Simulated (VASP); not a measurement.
# ZrAsRu (P-62m) in VASP: a series of runs

Runs on ZrAsRu. Level: r2SCAN. Tasks: single point.

Everything below comes from runs of VASP 6.6.1. Logs are shortened: lines on timing, memory, paths and dates and some standing lists are left out, and cuts for length are marked.

## 1. The cell of the first run

It takes space group P-62m (No. 189, hexagonal). Conventional cell: a = 6.731 Å, b = 6.731 Å, c = 3.996 Å, α = 90.00°, β = 90.00°, γ = 120.00°. Within 3.7 Å of Zr (site symmetry m2m) lie 5 As at 2.81 to 2.84 Å and 6 Ru at 3.03 to 3.16 Å and 4 Zr at 3.50 Å. Within 3.4 Å of As (site symmetry -62m) lie 6 Ru at 2.59 Å and 3 Zr at 2.81 Å. As (site symmetry -6) has 3 Ru at 2.60 Å and 6 Zr at 2.84 Å within 3.4 Å. Within 3.4 Å of Ru (site symmetry m2m) lie 4 As at 2.59 to 2.60 Å and 2 Ru at 2.84 Å and 6 Zr at 3.03 to 3.16 Å.

## 2. Single point, r2SCAN

The input, POSCAR:

```
ZrAsRu
1.0
    6.7308578114      0.0000000000      0.0000000000
   -3.3654289057      5.8290938782      0.0000000000
    0.0000000000      0.0000000000      3.9957719055
Zr As Ru
3 3 3
Direct
    0.4180600000      0.4180600000      0.5000000000
    0.5819400000      0.0000000000      0.5000000000
    0.0000000000      0.5819400000      0.5000000000
    0.0000000000      0.0000000000      0.5000000000
    0.6666666667      0.3333333333      0.0000000000
    0.3333333333      0.6666666667      0.0000000000
    0.0000000000      0.2437340000      0.0000000000
    0.2437340000      0.0000000000      0.0000000000
    0.7562660000      0.7562660000      0.0000000000
```

The input, INCAR.step1:

```
PREC = Accurate ; ENCUT = 520
ISMEAR = -1 ; SIGMA = 0.15
LREAL = False ; LASPH = True
NELM = 100 ; NBANDS = 56
GGA = PE ; ALGO = Normal
EDIFF = 1E-4 ; LWAVE = True
LCHARG = False
```

The input, INCAR.step2:

```
PREC = Accurate ; ENCUT = 520
EDIFF = 1E-6 ; ISMEAR = -1
SIGMA = 0.15 ; LREAL = False
LASPH = True ; NELM = 100
ALGO = Normal ; ISIF = 2
LWAVE = False ; LCHARG = False
METAGGA = R2SCAN ; LMIXTAU = True
NBANDS = 56 ; ISTART = 1
```

The input, KPOINTS:

```
regular mesh
0
Gamma
  5 5 7
```

Potentials or basis: VASP PAW PBE potentials, release 64 (Zr_sv, As, Ru_pv).

Command:

```bash
$ cat potpaw_PBE.64/Zr_sv/POTCAR potpaw_PBE.64/As/POTCAR potpaw_PBE.64/Ru_pv/POTCAR > POTCAR
$ cp INCAR.step1 INCAR
$ mpirun -np 1 vasp_std > vasp.out
$ cp INCAR.step2 INCAR
$ mpirun -np 1 vasp_std > vasp.out
```

OUTCAR:

```text
PREC = Accurate
   ENCUT = 520
   EDIFF = 1E-6
   ISMEAR = -1
   LREAL = False
   LASPH = True
   NELM = 100
   ISIF = 2
   METAGGA = R2SCAN
   ISTART = 1

 ion  position               nearest neighbor table
   1  0.418  0.418  0.500-   4 2.81   5 2.84   5 2.84   6 2.84   6 2.84   9 3.03   9 3.03   7 3.16
                             7 3.16   8 3.16   8 3.16   3 3.50   3 3.50   2 3.50   2 3.50
   2  0.582  0.000  0.500-   4 2.81   5 2.84   5 2.84   6 2.84   6 2.84   8 3.03   8 3.03   9 3.16
                             7 3.16   7 3.16   9 3.16   1 3.50   3 3.50   1 3.50   3 3.50
   3  0.000  0.582  0.500-   4 2.81   6 2.84   6 2.84   5 2.84   5 2.84   7 3.03   7 3.03   9 3.16
                             9 3.16   8 3.16   8 3.16   1 3.50   1 3.50   2 3.50   2 3.50
   4  0.000  0.000  0.500-   8 2.59   8 2.59   9 2.59   7 2.59   7 2.59   9 2.59   2 2.81   1 2.81
                             3 2.81
   5  0.667  0.333  0.000-   7 2.60   8 2.60   9 2.60   1 2.84   1 2.84   3 2.84   3 2.84   2 2.84
                             2 2.84
   6  0.333  0.667  0.000-   9 2.60   8 2.60   7 2.60   3 2.84   3 2.84   1 2.84   1 2.84   2 2.84
                             2 2.84
   7  0.000  0.244  0.000-   4 2.59   4 2.59   5 2.60   6 2.60   8 2.84   9 2.84   3 3.03   3 3.03
                             1 3.16   1 3.16   2 3.16   2 3.16
   8  0.244  0.000  0.000-   4 2.59   4 2.59   6 2.60   5 2.60   9 2.84   7 2.84   2 3.03   2 3.03
                             1 3.16   3 3.16   3 3.16   1 3.16
   9  0.756  0.756  0.000-   4 2.59   4 2.59   6 2.60   5 2.60   8 2.84   7 2.84   1 3.03   1 3.03
                             3 3.16   3 3.16   2 3.16   2 3.16

  LATTYP: Found a hexagonal cell.
 ALAT       =     6.7308578114
 C/A-ratio  =     0.5936497275

  Lattice vectors:

 A1 = (   6.7308578114,   0.0000000000,   0.0000000000)
 A2 = (  -3.3654289057,   5.8290938782,   0.0000000000)
 A3 = (   0.0000000000,   0.0000000000,   3.9957719055)

Analysis of symmetry for initial positions (statically):
=====================================================================
 Subroutine PRICEL returns:
 Original cell was already a primitive cell.

 Routine SETGRP: Setting up the symmetry group for a
 hexagonal supercell.

 Subroutine GETGRP returns: Found 12 space group operations
 (whereof 12 operations were pure point group operations)
 out of a pool of 24 trial point group operations.

The static configuration has the point symmetry D_3h.

Analysis of symmetry for dynamics (positions and initial velocities):
=====================================================================
 Subroutine PRICEL returns:
 Original cell was already a primitive cell.

 Routine SETGRP: Setting up the symmetry group for a
 hexagonal supercell.

 Subroutine GETGRP returns: Found 12 space group operations
 (whereof 12 operations were pure point group operations)
 out of a pool of 24 trial point group operations.

The dynamic configuration has the point symmetry D_3h.

 Subroutine INISYM returns: Found 12 space group operations
 (whereof 12 operations are pure point group operations),
 and found     1 'primitive' translations

----------------------------------------------------------------------------------------

                                     Primitive cell

  volume of cell :     156.7733

  direct lattice vectors                    reciprocal lattice vectors
     6.730857811  0.000000000  0.000000000     0.148569473  0.085776625  0.000000000
    -3.365428906  5.829093878  0.000000000     0.000000000  0.171553250  0.000000000
     0.000000000  0.000000000  3.995771905     0.000000000  0.000000000  0.250264536

  length of vectors
     6.730857811  6.730857832  3.995771905     0.171553251  0.171553250  0.250264536

  position of ions in fractional coordinates (direct lattice)
     0.418060000  0.418060000  0.500000000
     0.581940000  0.000000000  0.500000000
     0.000000000  0.581940000  0.500000000
     0.000000000  0.000000000  0.500000000
     0.666666667  0.333333333  0.000000000
     0.333333333  0.666666667  0.000000000
     0.000000000  0.243734000  0.000000000
     0.243734000  0.000000000  0.000000000
     0.756266000  0.756266000  0.000000000

  ion indices of the primitive-cell ions
   primitive index   ion index
                 1           1
                 2           2
                 3           3
                 4           4
                 5           5
                 6           6
                 7           7
                 8           8
                 9           9

----------------------------------------------------------------------------------------

 KPOINTS: regular mesh

Automatic generation of k-mesh.
 Grid dimensions read from file:
 generate k-points for:    5    5    7

 Generating k-lattice:

  Cartesian coordinates                     Fractional coordinates (reciprocal lattice)
     0.029713895  0.017155325  0.000000000     0.200000000  0.000000000  0.000000000
     0.000000000  0.034310650  0.000000000     0.000000000  0.200000000  0.000000000
     0.000000000  0.000000000  0.035752077     0.000000000  0.000000000  0.142857143

  Length of vectors
     0.034310650  0.034310650  0.035752077

  Shift w.r.t. Gamma in fractional coordinates (k-lattice)
     0.000000000  0.000000000  0.000000000

 Subroutine IBZKPT returns following result:
 ===========================================

 Found     20 irreducible k-points:

 Following reciprocal coordinates:
            Coordinates               Weight
  0.000000  0.000000  0.000000      1.000000
  0.200000  0.000000  0.000000      6.000000
  0.400000  0.000000  0.000000      6.000000
  0.200000  0.200000  0.000000      6.000000
  0.400000  0.200000  0.000000      6.000000
  0.000000  0.000000  0.142857      2.000000
[... 12 lines left out ...]
  0.200000  0.200000  0.428571     12.000000
  0.400000  0.200000  0.428571     12.000000
   k-points           NKPTS =     20   k-points in BZ     NKDIM =     20   number of bands    NBANDS=     56
   number of dos      NEDOS =    301   number of ions     NIONS =      9
   total plane-waves  NPLWV =  75000
   dimension x,y,z NGX =    50 NGY =   50 NGZ =   30
   dimension x,y,z NGXF=   100 NGYF=  100 NGZF=   60
   ions per type =               3   3   3
   NGX,Y,Z   is equivalent  to a cutoff of  12.35, 12.35, 12.48 a.u.
   NGXF,Y,Z  is equivalent  to a cutoff of  24.70, 24.70, 24.96 a.u.
 SYSTEM =  unknown system
   PREC   = accura    normal or accurate (medium, high low for compatibility)
   ISTART =      1    job   : 0-new  1-cont  2-samecut
   ICHARG =      0    charge: 1-file 2-atom 10-const
   ISPIN  =      1    spin polarized calculation?
   LNONCOLLINEAR =      F non collinear calculations
   LSORBIT =      F    spin-orbit coupling
   LASPH  =      T    aspherical Exc in radial PAW
   ENCUT  =  520.0 eV  38.22 Ry    6.18 a.u.  12.51 12.51  7.43*2*pi/ulx,y,z
   NELM   =    100;   NELMIN=  2; NELMDL=  0     # of ELM steps
   EDIFF  = 0.1E-05   stopping-criterion for ELM
   LREAL  =      F    real-space projection
   EDIFFG = 0.1E-04   stopping-criterion for IOM
   NSW    =      0    number of steps for IOM
   IBRION =     -1    ionic relax: 0-MD 1-quasi-New 2-CG
   NFREE  =      0    steps in history (QN), initial steepest desc. (CG)
   ISIF   =      2    stress and relaxation
   ISYM   =      2    0-nonsym 1-usesym 2-fastsym
   POTIM  = 0.5000    time-step for ionic-motion
   TEBEG  =    0.0;   TEEND  =   0.0 temperature during run
   PSTRESS=    0.0 pullay stress
   NELECT =      93.0000    total number of electrons
   NUPDOWN=      -1.0000    fix difference up-down
   EMIN   =  10.00;   EMAX   =-10.00  energy-range for DOS
   EFERMI =   0.00;   METHOD = LEGACY
   ISMEAR =    -1;   SIGMA  =   0.15  broadening in eV -4-tet -1-fermi 0-gaus
   EFERMI_NEDOS =   21; number of points for ismear=-14 and -15
   IALGO  =     38    algorithm
   IMIX   =      4    mixing-type and parameters
     AMIX     =   0.40;   BMIX     =  1.00
     AMIX_MAG =   1.60;   BMIX_MAG =  1.00
  volume/ion in A,a.u.               =      17.42       117.55
  Fermi-wavevector in a.u.,A,eV,Ry     =   1.375556  2.599425 25.744340  1.892156
  Thomas-Fermi vector in A             =   2.500881
   LORBIT       =      0    0 simple, 1 ext, 2 COOP (PROOUT), +10 PAW based schemes
   METAGGA = R2SCAN    functional components
   LHFCALC =     F    Hartree Fock is set to
   AEXX    =    0.0000 exact exchange contribution
   IVDW    =     0    specifies the selected vdW correction
   LEPSILON=     F    determine dielectric tensor
   LRPA    =     F    only Hartree local field effects (RPA)
 non-spin polarized calculation
  energy-cutoff  :      520.00
  volume of cell :      156.77
 maximum number of plane-waves:      4268
 NGX is ok and might be reduce to    50
   NGX = 25   NGY = 25   NGZ = 15

 number of electron      93.0000001 magnetization

 Free energy of the ion-electron system (eV)
  ---------------------------------------------------
  ext. energy  EPLUGINS =         0.00000000
  ---------------------------------------------------
  free energy    TOTEN  =      -197.09904297 eV

  energy without entropy =     -196.72856498  energy(sigma->0) =     -196.91380397

 E-fermi :  10.0979     XC(G=0): -12.9245

 val. band max:       10.0931934028   @ k =   0.2000   0.2000   0.0000
 cond. band min:      10.1134368138   @ k =   0.2000   0.2000   0.1429
 fundamental gap:      0.0202434110
 Fermi energy:        10.0978945270

 k-point     1 :       0.0000    0.0000    0.0000
  band No.  band energies     occupation
      1     -41.1418      2.00000
      2     -41.1158      2.00000
      3     -41.1157      2.00000
      4     -34.0535      2.00000
      5     -33.8816      2.00000
      6     -33.8816      2.00000
[... 1169 lines left out ...]
     55      12.6608      0.00000
     56      12.6776      0.00000

------------------------ aborting loop because EDIFF is reached ----------------------------------------

  FORCE on cell =-STRESS in cart. coord.  units (eV):
  Direction    XX          YY          ZZ          XY          YZ          ZX
  --------------------------------------------------------------------------------------
  -------------------------------------------------------------------------------------
  Total       -9.9280452     -9.9280453     -9.7673983      0.0000000     -0.0000000      0.0000000
  in kB     -101.4617092   -101.4617100    -99.8199445      0.0000000     -0.0000000      0.0000000
  external PRESSURE =    -100.9144545 kB  Pullay stress =       0.0000000 kB

 VOLUME and BASIS-vectors are now :
 -----------------------------------------------------------------------------
  energy-cutoff  :      520.00
  volume of cell :      156.77
      direct lattice vectors                 reciprocal lattice vectors
     6.730857811  0.000000000  0.000000000     0.148569473  0.085776625  0.000000000
    -3.365428906  5.829093878  0.000000000     0.000000000  0.171553250  0.000000000
     0.000000000  0.000000000  3.995771905     0.000000000  0.000000000  0.250264536

 POSITION                                       TOTAL-FORCE (eV/Angst)
 -----------------------------------------------------------------------------------
      1.40695      2.43691      1.99789        -0.036798     -0.063736      0.000000
      3.91696      0.00000      1.99789         0.073596      0.000000     -0.000000
     -1.95848      3.39218      1.99789        -0.036798      0.063736     -0.000000
      0.00000      0.00000      1.99789        -0.000000      0.000000      0.000000
      3.36543      1.94303      0.00000        -0.000000      0.000000      0.000000
     -0.00000      3.88606      0.00000        -0.000000      0.000000      0.000000
     -0.82027      1.42075      0.00000        -0.012700      0.021998      0.000000
      1.64054      0.00000      0.00000         0.025401      0.000000     -0.000000
      2.54516      4.40835      0.00000        -0.012700     -0.021998     -0.000000
 -----------------------------------------------------------------------------------
    total drift:                               -0.000006     -0.000010     -0.000000

  FREE ENERGIE OF THE ION-ELECTRON SYSTEM (eV)
  ---------------------------------------------------
  free  energy   TOTEN  =      -197.0990429684 eV

  energy  without entropy=     -196.7285649778  energy(sigma->0) =     -196.91380397
```

Wall time 11 min (1 thread of Intel Xeon Platinum 8259CL at 2.50GHz (Skylake/Cascade Lake), shared host); peak memory 0.38 GiB.

What came out:

* Free energy: -197.0990 eV
* Pressure: -10.1 GPa
* Largest force: 0.074 eV/Å
* Band gap on the k mesh: zero (an odd number of electrons rules out a gap without spin polarisation)

Forces in eV/Å, atoms in the order of the input:
```
Zr  -0.037 -0.064  0.000
Zr   0.074  0.000  0.000
Zr  -0.037  0.064  0.000
As   0.000  0.000  0.000
As   0.000  0.000  0.000
As   0.000  0.000  0.000
Ru  -0.013  0.022  0.000
Ru   0.025  0.000  0.000
Ru  -0.013 -0.022  0.000
```

Caveat: the cell stands under tension; the PAW data sets were made with another functional, which shifts forces and pressure a little.

## 3. Single point, r2SCAN

This run uses another cell than the first one, of 16.43 Å³/atom.

POSCAR, as its differences from that of step 2:

```diff
@@ -2,5 +2,5 @@
 1.0
-    6.7308578114      0.0000000000      0.0000000000
-   -3.3654289057      5.8290938782      0.0000000000
-    0.0000000000      0.0000000000      3.9957719055
+    6.6013860000      0.0000000000      0.0000000000
+   -3.3006930000      5.7169680000      0.0000000000
+    0.0000000000      0.0000000000      3.9189110000
 Zr As Ru
```

The input, INCAR.step1:

```
SYSTEM = ZrAsRu
ALGO     = Normal         ! electronic algorithm
EDIFF    = 1E-4           ! SCF threshold, eV
ENCUT    = 520            ! plane-wave cutoff, eV
GGA      = PE             ! functional
ISMEAR   = -1             ! smearing method
LASPH    = .True.         ! aspherical terms in the spheres
LCHARG   = .False.        ! write CHGCAR
LREAL    = .False.        ! projectors in reciprocal space
LWAVE    = .True.         ! write WAVECAR
NBANDS   = 56             ! bands
NELM     = 100            ! most SCF steps
PREC     = Accurate       ! precision mode
SIGMA    = 0.15           ! smearing width, eV
```

The input, INCAR.step2:

```
SYSTEM = ZrAsRu
ALGO     = Normal         ! electronic algorithm
EDIFF    = 1E-6           ! SCF threshold, eV
ENCUT    = 520            ! plane-wave cutoff, eV
ISIF     = 2              ! what is computed and relaxed
ISMEAR   = -1             ! smearing method
ISTART   = 1            
LASPH    = .True.         ! aspherical terms in the spheres
LCHARG   = .True.         ! write CHGCAR
LELF     = .True.         ! ELF
LMIXTAU  = .True.       
LREAL    = .False.        ! projectors in reciprocal space
LVHAR    = .True.       
LWAVE    = .False.        ! write WAVECAR
METAGGA  = R2SCAN         ! meta-GGA
NBANDS   = 56             ! bands
NELM     = 100            ! most SCF steps
PREC     = Accurate       ! precision mode
SIGMA    = 0.15           ! smearing width, eV
```

The input, KPOINTS:

```
k-points
0
Gamma
  5 5 7
  0 0 0
```

Potentials or basis: VASP PAW PBE potentials, release 64 (Zr_sv, As, Ru_pv).

Command:

```bash
$ cat potpaw_PBE.64/Zr_sv/POTCAR potpaw_PBE.64/As/POTCAR potpaw_PBE.64/Ru_pv/POTCAR > POTCAR
$ cp INCAR.step1 INCAR
$ mpirun -np 1 vasp_std > vasp.out
$ cp INCAR.step2 INCAR
$ mpirun -np 1 vasp_std > vasp.out
```

Run time: 5.5 min. Hardware: 1 thread of Intel Xeon Platinum 8559C (Emerald Rapids), shared host; peak memory 0.38 GiB.

It converged, with:

```
Free energy            : -197.3880 eV
Pressure               : 0.2 GPa
Largest force          : 0.098 eV/Å
Band gap on the k mesh : zero (an odd number of electrons rules out a gap without spin polarisation)
```

Forces in eV/Å, atoms in the order of the input:
```
Zr  -0.017 -0.029  0.000
Zr   0.034  0.000  0.000
Zr  -0.017  0.029  0.000
As   0.000  0.000  0.000
As   0.000  0.000  0.000
As   0.000  0.000  0.000
Ru  -0.049  0.085  0.000
Ru   0.098  0.000  0.000
Ru  -0.049 -0.085  0.000
```

Levels at points of the mesh, in eV from the Fermi level:
| k point | band 45 | band 46 | band 47 | band 48 | band 49 | band 50 |
| --- | --- | --- | --- | --- | --- | --- |
| (0.00, 0.00, 0.00) | -0.10 | -0.10 | -0.08 | 0.46 | 0.85 | 0.87 |

Caveat: the PAW data sets were made with another functional, which shifts forces and pressure a little.

(Part 1 of 2 ends here.)
